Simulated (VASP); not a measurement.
**Pr3Hf: equation of state with PBE**

Pr3Hf:

```
Hf Pr
1.0
     4.99576    0.00000    0.00000
     0.00000    4.99576    0.00000
     0.00000    0.00000    4.99576
Hf Pr
1 3
Direct
  0.00000 0.00000 0.00000
  0.50000 0.50000 0.00000
  0.00000 0.50000 0.50000
  0.50000 0.00000 0.50000
```

The cell comes from a database or a generator and needn't be the stable form of this composition.

```json
{
  "Program": "VASP 6.6.1",
  "Task": "equation of state",
  "Functional": "PBE",
  "Potentials or basis": "VASP PAW PBE potentials, release 64 (Hf_pv, Pr)",
  "Cutoff": "520 eV",
  "k mesh": "5 × 5 × 5",
  "Occupations": "fermi-dirac, width 0.05 eV",
  "Spin": "collinear spin, ferromagnetic start",
  "Starting moments": "[0.0, 2.0, 2.0, 2.0] μB",
  "Further INCAR settings": "ALGO = Normal; EDIFF = 1e-07; NBANDS = 36"
}
```

| Item | Value |
| --- | --- |
| Equilibrium volume | outside the volumes run |

Energy against volume, from the lowest point:
| volume (Å³/atom) | energy (meV/atom) |
| --- | --- |
| 30.534 | 0.00 |
| 31.171 | 8.00 |
| 32.443 | 30.59 |
| 33.079 | 44.78 |
| 33.715 | 92.73 |

All runs of the series together: 30 min on 1 thread of AMD EPYC 9R14 (Zen 4), with other jobs on the host.

Caveat: the magnetic or orbital state may not be the lowest; without U or exact exchange the f levels are misplaced, which can close gaps and shift moments and volumes. The run has no spin-orbit coupling, so splittings on Hf, Pr are missing.
